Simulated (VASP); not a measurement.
# glycol on the (1 0 0) face of ZrC

Aim: how strongly glycol binds to the (1 0 0) face of ZrC, and how it shifts the vacuum level. The molecule starts over a bridge site, upright. The start is a cell from a database of measured crystal structures.

Calculated with VASP 6.6.1; PBEsol; plane waves and PAW (Zr_sv, C), in the first sound run; inputs show where later runs differ.

## Step 1: The starting structure

The cell holds 24 atoms: 12 Zr and 12 C. Its edges and angles: a = 6.647 Å, b = 6.647 Å, c = 26.365 Å, α = 90.0°, β = 90.0°, γ = 90.0°. It derives from ZrC. the (1 0 0) slab of ZrC, cut from the database cell. Vacuum lies along c.

## Step 2: Relaxing the slab

The free atoms relax, while those held by selective dynamics keep their cut positions.

Contents of INCAR:

```
SYSTEM = ZrC
PREC = Normal
ENCUT = 400
EDIFF = 1E-05
NELM = 120
ISMEAR = 1
SIGMA = 0.05
LREAL = Auto
ALGO = Fast
GGA = PS
NBANDS = 120
LASPH = .TRUE.
LORBIT = 11
LWAVE = .FALSE.
LCHARG = .FALSE.
IBRION = 2
NSW = 40
ISIF = 2
EDIFFG = -0.03
POTIM = 0.4
MAXMIX = 40
IDIPOL = 3
LDIPOL = .TRUE.
DIPOL = 0.5 0.5 0.38
```

Contents of POSCAR:

```
ZrC
1.0
    6.6473977128      0.0000000000      0.0000000000
    0.0000000000      6.6473977128      0.0000000000
    0.0000000000      0.0000000000     26.3646200000
Zr C
12 12
Selective dynamics
Direct
    0.5000000000      0.5000000000      0.2905408800  F F F
    0.5000000000      0.0000000000      0.2905408800  F F F
    0.0000000000      0.5000000000      0.2905408800  F F F
    0.0000000000      0.0000000000      0.2905408800  F F F
    0.7500000000      0.7500000000      0.3796834500  T T T
    0.7500000000      0.2500000000      0.3796834500  T T T
    0.2500000000      0.7500000000      0.3796834500  T T T
    0.2500000000      0.2500000000      0.3796834500  T T T
    0.0000000000      0.0000000000      0.4688260300  T T T
    0.0000000000      0.5000000000      0.4688260300  T T T
    0.5000000000      0.0000000000      0.4688260300  T T T
    0.5000000000      0.5000000000      0.4688260300  T T T
    0.2500000000      0.2500000000      0.2905408800  F F F
    0.2500000000      0.7500000000      0.2905408800  F F F
    0.7500000000      0.2500000000      0.2905408800  F F F
    0.7500000000      0.7500000000      0.2905408800  F F F
    0.5000000000      0.5000000000      0.3796834500  T T T
    0.5000000000      0.0000000000      0.3796834500  T T T
    0.0000000000      0.5000000000      0.3796834500  T T T
    0.0000000000      0.0000000000      0.3796834500  T T T
    0.7500000000      0.7500000000      0.4688260300  T T T
    0.7500000000      0.2500000000      0.4688260300  T T T
    0.2500000000      0.7500000000      0.4688260300  T T T
    0.2500000000      0.2500000000      0.4688260300  T T T
```

Contents of KPOINTS:

```
Automatic mesh
0
Gamma
3 3 1
0 0 0
```

Potentials, in the order of the species: Zr_sv and C (PBE family, release 64).

Started as:

```
> export OMP_NUM_THREADS=5
> mpirun -np 1 vasp_std
```

Log:

```text
[banner, memory and clock lines left out]
running    1 mpi-ranks, on    1 nodes
 distrk:  each k-point on    1 cores,    1 groups
 distr:  one band on    1 cores,    1 groups
 Offloading initialized ...    1 GPUs detected
 POSCAR found type information on POSCAR ZrC
 POSCAR found :  2 types and      24 ions
|                                                                             |
|               ----> ADVICE to this user running VASP <----                  |
|                                                                             |
|     You enforced a specific xc type in the INCAR file but a different       |
|     [... a line on the potential file left out ...]
|     I HOPE YOU KNOW WHAT YOU ARE DOING!                                     |
|                                                                             |

 LDA part: xc-table for (Slater+PW92), standard interpolation
 POSCAR, INCAR and KPOINTS ok, starting setup
 FFT: planning ... GRIDC
 FFT: planning ... GRID_SOFT
 FFT: planning ... GRID
 WAVECAR not read
 entering main loop
       N       E                     dE             d eps       ncg     rms          rms(c)
DAV:   1     0.162771719790E+04    0.16277E+04   -0.84213E+04   888   0.112E+03
DAV:   2    -0.741154747828E+02   -0.17018E+04   -0.16417E+04   896   0.357E+02
DAV:   3    -0.259619524543E+03   -0.18550E+03   -0.18244E+03  1000   0.964E+01
DAV:   4    -0.282664456835E+03   -0.23045E+02   -0.22986E+02  1296   0.320E+01
DAV:   5    -0.285471478533E+03   -0.28070E+01   -0.28067E+01  1072   0.722E+00    0.669E+01
RMM:   6    -0.236557314267E+03    0.48914E+02   -0.24124E+02   818   0.274E+01    0.284E+01
RMM:   7    -0.236404462813E+03    0.15285E+00   -0.33165E+01   918   0.113E+01    0.105E+01
RMM:   8    -0.236098859521E+03    0.30560E+00   -0.63799E+00   972   0.517E+00    0.295E+00
RMM:   9    -0.236006194781E+03    0.92665E-01   -0.19379E+00  1128   0.243E+00    0.176E+00
RMM:  10    -0.236016070317E+03   -0.98755E-02   -0.91228E-01  1137   0.154E+00    0.107E+00
RMM:  11    -0.236021824090E+03   -0.57538E-02   -0.30393E-01  1103   0.116E+00    0.523E-01
RMM:  12    -0.236029474213E+03   -0.76501E-02   -0.14387E-01  1150   0.696E-01    0.355E-01
RMM:  13    -0.236032704085E+03   -0.32299E-02   -0.72488E-02  1156   0.493E-01    0.224E-01
RMM:  14    -0.236040216818E+03   -0.75127E-02   -0.35348E-02  1144   0.387E-01    0.148E-01
RMM:  15    -0.236045314762E+03   -0.50979E-02   -0.16798E-02  1180   0.245E-01    0.887E-02
RMM:  16    -0.236050177454E+03   -0.48627E-02   -0.97309E-03  1154   0.186E-01    0.540E-02
RMM:  17    -0.236052475901E+03   -0.22984E-02   -0.48774E-03  1097   0.133E-01    0.321E-02
RMM:  18    -0.236054752252E+03   -0.22764E-02   -0.27681E-03  1068   0.102E-01    0.248E-02
RMM:  19    -0.236056321212E+03   -0.15690E-02   -0.16091E-03  1051   0.766E-02    0.195E-02
RMM:  20    -0.236056966460E+03   -0.64525E-03   -0.91901E-04  1005   0.573E-02    0.171E-02
RMM:  21    -0.236057255115E+03   -0.28865E-03   -0.54925E-04   925   0.441E-02    0.138E-02
RMM:  22    -0.236057426778E+03   -0.17166E-03   -0.32965E-04   888   0.346E-02    0.110E-02
RMM:  23    -0.236057580804E+03   -0.15403E-03   -0.22186E-04   803   0.282E-02    0.681E-03
RMM:  24    -0.236057680204E+03   -0.99400E-04   -0.15811E-04   789   0.237E-02    0.251E-03
RMM:  25    -0.236057692562E+03   -0.12358E-04   -0.83961E-05   663   0.181E-02    0.218E-03
RMM:  26    -0.236057700171E+03   -0.76085E-05   -0.66699E-05   623   0.155E-02
   1 F= -.23605770E+03 E0= -.23605757E+03  d E =-.236058E+03
 curvature:   0.00 expect dE= 0.000E+00 dE for cont linesearch  0.000E+00
 trial: gam= 0.00000 g(F)=  0.283E+00 g(S)=  0.000E+00 ort = 0.000E+00 (trialstep = 0.100E+01)
 search vector abs. value=  0.283E+00
 bond charge predicted
       N       E                     dE             d eps       ncg     rms          rms(c)
DAV:   1    -0.236091391628E+03   -0.33699E-01   -0.49673E+01   816   0.247E+01    0.151E+00
RMM:   2    -0.236274819908E+03   -0.18343E+00   -0.19704E+00   758   0.393E+00    0.139E+00
RMM:   3    -0.236291517653E+03   -0.16698E-01   -0.27173E-01   945   0.131E+00    0.176E+00
RMM:   4    -0.236275640014E+03    0.15878E-01   -0.59010E-02   939   0.693E-01    0.215E+00
RMM:   5    -0.236272706315E+03    0.29337E-02   -0.36666E-02   995   0.419E-01    0.217E+00
RMM:   6    -0.236273090188E+03   -0.38387E-03   -0.60880E-03  1182   0.172E-01    0.216E+00
RMM:   7    -0.236273250051E+03   -0.15986E-03   -0.17189E-03  1158   0.870E-02    0.216E+00
RMM:   8    -0.236269961901E+03    0.32882E-02   -0.53396E-03  1068   0.137E-01    0.207E+00
RMM:   9    -0.236275472419E+03   -0.55105E-02   -0.12827E-02  1038   0.197E-01    0.219E+00
RMM:  10    -0.236312424424E+03   -0.36952E-01   -0.79807E-02  1193   0.513E-01    0.275E+00
RMM:  11    -0.236349298722E+03   -0.36874E-01   -0.38891E-02  1162   0.354E-01    0.326E+00
RMM:  12    -0.236349642154E+03   -0.34343E-03   -0.24838E-03  1130   0.972E-02    0.326E+00
RMM:  13    -0.236355122905E+03   -0.54808E-02   -0.33691E-03  1043   0.108E-01    0.318E+00
RMM:  14    -0.236358078952E+03   -0.29560E-02   -0.10094E-03  1081   0.586E-02    0.321E+00
RMM:  15    -0.236353255992E+03    0.48230E-02   -0.69309E-04  1018   0.568E-02    0.321E+00
RMM:  16    -0.236355628783E+03   -0.23728E-02   -0.68053E-04  1001   0.650E-02    0.314E+00
RMM:  17    -0.236322979330E+03    0.32649E-01   -0.20373E-02  1264   0.393E-01    0.242E+00
RMM:  18    -0.236287604963E+03    0.35374E-01   -0.56558E-02  1252   0.419E-01    0.182E+00
RMM:  19    -0.236269703796E+03    0.17901E-01   -0.62842E-02  1249   0.435E-01    0.125E+00
RMM:  20    -0.236269471731E+03    0.23206E-03   -0.42252E-02  1235   0.351E-01    0.974E-01
RMM:  21    -0.236268997987E+03    0.47374E-03   -0.36924E-03  1143   0.130E-01    0.906E-01
RMM:  22    -0.236271366337E+03   -0.23684E-02   -0.47732E-03  1180   0.141E-01    0.867E-01
RMM:  23    -0.236270478615E+03    0.88772E-03   -0.13934E-03  1065   0.820E-02    0.861E-01
RMM:  24    -0.236270148807E+03    0.32981E-03   -0.21261E-03  1116   0.910E-02    0.852E-01
RMM:  25    -0.236270952682E+03   -0.80388E-03   -0.66416E-04  1088   0.671E-02    0.858E-01
RMM:  26    -0.236273002550E+03   -0.20499E-02   -0.22850E-03  1159   0.114E-01    0.890E-01
RMM:  27    -0.236274169940E+03   -0.11674E-02   -0.95737E-04  1100   0.726E-02    0.930E-01
RMM:  28    -0.236274329260E+03   -0.15932E-03   -0.33154E-04  1004   0.436E-02    0.932E-01
RMM:  29    -0.236273795552E+03    0.53371E-03   -0.19272E-04   926   0.346E-02    0.912E-01
RMM:  30    -0.236273752599E+03    0.42953E-04   -0.10678E-04   733   0.222E-02    0.910E-01
[...]
RMM:  34    -0.236273912118E+03    0.93378E-04   -0.22029E-05   569   0.118E-02    0.914E-01
RMM:  35    -0.236272863768E+03    0.10483E-02   -0.20950E-04   944   0.409E-02    0.848E-01
RMM:  36    -0.236271969197E+03    0.89457E-03   -0.37715E-04  1007   0.510E-02    0.758E-01
RMM:  37    -0.236271865230E+03    0.10397E-03   -0.39304E-05   582   0.135E-02    0.749E-01
RMM:  38    -0.236271233913E+03    0.63132E-03   -0.20234E-04   922   0.345E-02    0.677E-01
RMM:  39    -0.236269217825E+03    0.20161E-02   -0.25175E-03  1236   0.120E-01    0.435E-01
RMM:  40    -0.236268355203E+03    0.86262E-03   -0.20512E-03  1202   0.919E-02    0.273E-01
RMM:  41    -0.236268220172E+03    0.13503E-03   -0.62648E-04  1013   0.489E-02    0.183E-01
RMM:  42    -0.236268160988E+03    0.59184E-04   -0.29729E-04   950   0.368E-02    0.114E-01
RMM:  43    -0.236268168801E+03   -0.78134E-05   -0.12218E-04   790   0.230E-02    0.786E-02
RMM:  44    -0.236268187206E+03   -0.18405E-04   -0.12810E-04   868   0.236E-02    0.385E-02
RMM:  45    -0.236268195875E+03   -0.86697E-05   -0.37353E-05   592   0.143E-02
   2 F= -.23626820E+03 E0= -.23626720E+03  d E =-.210496E+00
[...]
WARNING in EDDRMM: call to ZHEGV failed, returncode =   6  3     26
[... from here on, the cycles between the ionic steps are left out ...]
   3 F= -.23631937E+03 E0= -.23631821E+03  d E =-.261669E+00
   4 F= -.23632014E+03 E0= -.23631904E+03  d E =-.262435E+00
   5 F= -.23638649E+03 E0= -.23638569E+03  d E =-.663581E-01
   6 F= -.23652943E+03 E0= -.23652856E+03  d E =-.209294E+00
   7 F= -.23651311E+03 E0= -.23651195E+03  d E =-.192972E+00
[...]
WARNING in EDDRMM: call to ZHEGV failed, returncode =   6  3     61
[...]
WARNING in EDDRMM: call to ZHEGV failed, returncode =   8  4     25
   8 F= -.23658053E+03 E0= -.23658050E+03  d E =-.260398E+00
   9 F= -.23660066E+03 E0= -.23659925E+03  d E =-.201269E-01
  10 F= -.23660563E+03 E0= -.23660451E+03  d E =-.250968E-01
  11 F= -.23661037E+03 E0= -.23660900E+03  d E =-.474443E-02
  12 F= -.23661043E+03 E0= -.23660903E+03  d E =-.479738E-02
 curvature:  -1.45 expect dE=-0.673E-03 dE for cont linesearch -0.770E-06
 trial: gam= 0.20421 g(F)=  0.465E-03 g(S)=  0.000E+00 ort = 0.577E-04 (trialstep = 0.224E+01)
 search vector abs. value=  0.750E-03
 bond charge predicted
       N       E                     dE             d eps       ncg     rms          rms(c)
DAV:   1    -0.236611323489E+03   -0.90091E-03   -0.35560E-01   760   0.188E+00    0.173E-01
RMM:   2    -0.236609997725E+03    0.13258E-02   -0.44501E-03   719   0.209E-01    0.115E-01
RMM:   3    -0.236610674519E+03   -0.67679E-03   -0.10871E-03   840   0.783E-02    0.633E-02
RMM:   4    -0.236610575187E+03    0.99332E-04   -0.33356E-04   891   0.386E-02    0.363E-02
RMM:   5    -0.236610660573E+03   -0.85386E-04   -0.63621E-05   696   0.173E-02    0.216E-02
RMM:   6    -0.236610848698E+03   -0.18813E-03   -0.37259E-05   556   0.103E-02    0.112E-02
RMM:   7    -0.236610897278E+03   -0.48579E-04   -0.24365E-05   512   0.942E-03    0.801E-03
RMM:   8    -0.236610918670E+03   -0.21393E-04   -0.57054E-06   446   0.566E-03    0.568E-03
RMM:   9    -0.236610936583E+03   -0.17913E-04   -0.71017E-06   399   0.453E-03    0.385E-03
RMM:  10    -0.236610955339E+03   -0.18755E-04   -0.23714E-06   317   0.339E-03    0.288E-03
RMM:  11    -0.236610967537E+03   -0.12198E-04   -0.17405E-06   280   0.305E-03    0.196E-03
RMM:  12    -0.236610972643E+03   -0.51061E-05   -0.25201E-06   265   0.287E-03
  13 F= -.23661097E+03 E0= -.23660977E+03  d E =-.545140E-03
 trial-energy change:   -0.000545  1 .order   -0.000578   -0.001070   -0.000086
 step:   2.4405(harm=  2.4405)  dis= 0.00088  next Energy=  -236.611009 (dE=-0.582E-03)
 reached required accuracy - stopping structural energy minimisation
```

The job ended after 8.3 min (1 × NVIDIA H100 80GB HBM3, 81559 MiB with 1 MPI rank of AMD EPYC 7R13 (Zen 3), card shared with another run, shared host; peak memory 2 GiB).

Lines that name or quote the potential files are left out of all logs, and their timing lines are given in words.

(Continued in part 2 of 12.)

[Lines on the potential files, build, host, timing and source positions are cut from VASP's logs without a mark.]

[Logs are printed without paths, hosts, clocks, repeated set-up lines and the standing remarks that a program may print on its own settings, such as how far it seeks lower states.]

[Hosts, paths, dates, database ids (printed as entryN), source tags and the programs' standing remarks are cut or masked in the printed files.]

[Runs that stopped without an error message from VASP are left out.]

[In band tables of VASP the shares of atoms and orbitals are scaled to a sum of 1 inside the atoms' spheres.]
